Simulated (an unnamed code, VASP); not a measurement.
# TeF6 (Pnma): VASP beside the unnamed code, part 3 of 3

Aim: how closely do two programs agree when they are given the same cell, functional and k mesh? Of the first pair: The structure shown is the start of the unnamed-code relaxation below; VASP solves that cell, so the two are compared at the walk's first step.

VASP 6.6.1 and the unnamed code.

So far. Step 3 (VASP: single point, r2SCAN, start cell, pair 1): The run ends at a pressure of -0.03 GPa, with forces up to 0.025 eV/Å.

## 6. VASP: single point, r2SCAN, relaxed cell, pair 2

Level of this step: r2SCAN; plane waves and PAW (Te, F) (VASP).

The same cell, functional, mesh and smearing now go to VASP, with its own data sets.

File INCAR:

```
SYSTEM = TeF6
PREC = Accurate
ENCUT = 660
EDIFF = 1E-06
NELM = 120
ISMEAR = -1
SIGMA = 0.01
LREAL = .FALSE.
ALGO = Normal
METAGGA = R2SCAN
LASPH = .TRUE.
NBANDS = 116
LORBIT = 11
LWAVE = .FALSE.
LCHARG = .FALSE.
ISIF = 2
GGA_COMPAT = .FALSE.
EFERMI = MIDGAP
LMIXTAU = .TRUE.
KPAR = 4
```

File POSCAR:

```
TeF6
1.0
    9.6228039590      0.0000000000      0.0000000000
    0.0000000000      8.7181799642      0.0000000000
    0.0000000000      0.0000000000      5.0567999013
Te F
4 24
Direct
    0.6275492504      0.7500000000      0.5896165871
    0.8724507496      0.2500000000      0.0896165871
    0.3724507496      0.2500000000      0.4103834129
    0.1275492504      0.7500000000      0.9103834129
    0.2642998203      0.3986590910      0.5635760622
    0.2357001797      0.6013409090      0.0635760622
    0.7357001797      0.8986590910      0.4364239378
    0.7642998203      0.1013409090      0.9364239378
    0.0130907632      0.7500000000      0.2005325849
    0.4869092368      0.2500000000      0.7005325849
    0.9869092368      0.2500000000      0.7994674151
    0.5130907632      0.7500000000      0.2994674151
    0.2416471601      0.7500000000      0.6192876304
    0.2583528399      0.2500000000      0.1192876304
    0.7583528399      0.2500000000      0.3807123696
    0.7416471601      0.7500000000      0.8807123696
    0.0197545821      0.8987531818      0.7560187852
    0.4802454179      0.1012468182      0.2560187852
    0.9802454179      0.3987531818      0.2439812148
    0.5197545821      0.6012468182      0.7439812148
    0.9802454179      0.1012468182      0.2439812148
    0.5197545821      0.8987531818      0.7439812148
    0.0197545821      0.6012468182      0.7560187852
    0.4802454179      0.3987531818      0.2560187852
    0.2357001797      0.8986590910      0.0635760622
    0.2642998203      0.1013409090      0.5635760622
    0.7642998203      0.3986590910      0.9364239378
    0.7357001797      0.6013409090      0.4364239378
```

File KPOINTS:

```
Automatic mesh
0
Gamma
3 3 6
0 0 0
```

PAW data sets: Te and F (PBE family, release 64).

Run with:

```sh
$ mpirun -np 4 vasp_std
```

The program printed:

```text
[banner, memory and clock lines left out]
running    4 mpi-ranks, on    1 nodes
[...]
[... a notice as in an earlier step ...]

 [... a notice as in an earlier step ...]

 LDA part: xc-table for (None), standard interpolation
 POSCAR, INCAR and KPOINTS ok, starting setup
[...]
entering main loop
       N       E                     dE             d eps       ncg     rms          rms(c)
DAV:   1     0.156224314218E+04    0.15622E+04   -0.12353E+05  3744   0.191E+03
DAV:   2    -0.201138110080E+03   -0.17634E+04   -0.17358E+04  4472   0.419E+02
DAV:   3    -0.313421039982E+03   -0.11228E+03   -0.11136E+03  4312   0.108E+02
DAV:   4    -0.314814831419E+03   -0.13938E+01   -0.13885E+01  4216   0.133E+01
[...]
DAV:  25    -0.237111808763E+03    0.56677E-05   -0.67610E-07  2456   0.438E-03    0.708E-03
DAV:  26    -0.237111821484E+03   -0.12721E-04   -0.29539E-06  2788   0.863E-03    0.449E-03
DAV:  27    -0.237111822325E+03   -0.84043E-06   -0.28372E-07  2376   0.294E-03
   1 F= -.23711182E+03 E0= -.23711182E+03  d E =0.000000E+00
```

OUTCAR, selected parts (step 6):

```text
  Total       -0.6684533     -0.6690054     -0.6548941      0.0000000      0.0000000      0.0000000
  in kB       -2.5245175     -2.5266027     -2.4733092      0.0000000      0.0000000      0.0000000
  external PRESSURE =      -2.5081432 kB  Pullay stress =       0.0000000 kB

 POSITION                                       TOTAL-FORCE (eV/Angst)
 -----------------------------------------------------------------------------------
      6.03878      6.53863      2.98157         0.001542      0.000000      0.001431
      8.39542      2.17954      0.45317        -0.001542      0.000000      0.001431
      3.58402      2.17954      2.07523        -0.001542      0.000000     -0.001431
      1.22738      6.53863      4.60363         0.001542     -0.000000     -0.001431
      2.54331      3.47558      2.84989        -0.038513      0.050354      0.030240
      2.26810      5.24260      0.32149         0.038513     -0.050354      0.030240
      7.07950      7.83467      2.20691         0.038513      0.050354     -0.030240
      7.35471      0.88351      4.73531        -0.038513     -0.050354     -0.030240
      0.12597      6.53863      1.01405        -0.039903      0.000000      0.056871
      4.68543      2.17954      3.54245         0.039903     -0.000000      0.056871
      9.49683      2.17954      4.04275         0.039903     -0.000000     -0.056871
      4.93737      6.53863      1.51435        -0.039903     -0.000000     -0.056871
      2.32532      6.53863      3.13161         0.040646     -0.000000     -0.054602
      2.48608      2.17954      0.60321        -0.040646      0.000000     -0.054602
[...]
-----------------------------------------------------------------------------------
    total drift:                               -0.000000      0.000000      0.000000

  FREE ENERGIE OF THE ION-ELECTRON SYSTEM (eV)
  ---------------------------------------------------
  free  energy   TOTEN  =      -237.1118223246 eV

  energy  without entropy=     -237.1118223246  energy(sigma->0) =     -237.11182232

[... 1 part as in an earlier step ...]

[... 2 further parts left out ...]
[key lines of the parts left out:]
E-fermi :  -0.9969
```

The run ends at a pressure of -0.25 GPa, with forces up to 0.070 eV/Å.

## 7. Side by side

What differs besides the data sets and the points named for the pairs above, as far as they apply: the data sets hold 232 valence electrons in the unnamed code (on its PAW soft_1 files) and 192 in VASP; the cutoff is 500 eV in the unnamed code and 660 eV in VASP; the unnamed code's pressure holds a Pulay correction, VASP's none. Total energies have different zeros and are not compared.

Both answers:

```
              quantity  unnamed  VASP  difference
        pressure (GPa)   -0.03  -0.25       +0.22
gap on the k mesh (eV)   5.771  5.642      +0.130
```

Forces on 7 of the 28 atoms, those with the largest forces and the largest differences (eV/Å; atoms numbered as in POSCAR):

```
atom       unnamed x, y, z            VASP x, y, z
  F5   0.001, 0.000, 0.000    -0.039, 0.050, 0.030
  F6  -0.001, 0.000, 0.000    0.039, -0.050, 0.030
  F7  -0.001, 0.000, 0.000    0.039, 0.050, -0.030
  F8   0.001, 0.000, 0.000  -0.039, -0.050, -0.030
 F25  -0.001, 0.000, 0.000     0.039, 0.050, 0.030
 F26   0.001, 0.000, 0.000   -0.039, -0.050, 0.030
 F27   0.001, 0.000, 0.000   -0.039, 0.050, -0.030
```

The forces differ by 37 meV/Å r.m.s., where the r.m.s. force is 0.001 eV/Å in the unnamed code and 0.037 eV/Å in VASP: the atoms lie near their places of rest in the unnamed code, so a percentage would say little (all taken over all components). A gap on the mesh is an upper bound, since the band edges may lie between its points.

## 8. Outcome

| Item | Value |
| --- | --- |
| r.m.s. force difference (single point, r2SCAN, start cell, pair 1) | 41 meV/Å |
| r.m.s. force difference (single point, r2SCAN, relaxed cell, pair 2) | 37 meV/Å |
| difference in gap on the k mesh (single point, r2SCAN, relaxed cell, pair 2) | 0.13 eV |

In words: The r.m.s. force difference is 41 meV/Å (single point, r2SCAN, start cell, pair 1), beyond the 12 meV/Å picked in this series as the mark of a large difference. The data sets hold unlike numbers of valence electrons (232 in the unnamed code and 192 in VASP), so part of the differences may come from the potentials. What causes the difference of the single point, r2SCAN, start cell, pair 1 pair stays open here. By the marks of this series, far apart in the single point, r2SCAN, relaxed cell, pair 2 pair: the r.m.s. force difference, 37 meV/Å and the difference in gap on the k mesh, 0.13 eV. What causes the difference of the single point, r2SCAN, relaxed cell, pair 2 pair stays open here. How closely two codes agree says nothing of how well the functional describes the real material.

[Lines on the potential files, build, host, timing and source positions are cut from VASP's logs without a mark.]

[Logs are printed without paths, hosts, clocks, repeated set-up lines and the standing remarks that a program may print on its own settings, such as how far it seeks lower states.]

[Hosts, paths, dates, database ids (printed as entryN), source tags and the programs' standing remarks are cut or masked in the printed files.]

[VASP runs that did not converge can be left out without a line of their own.]
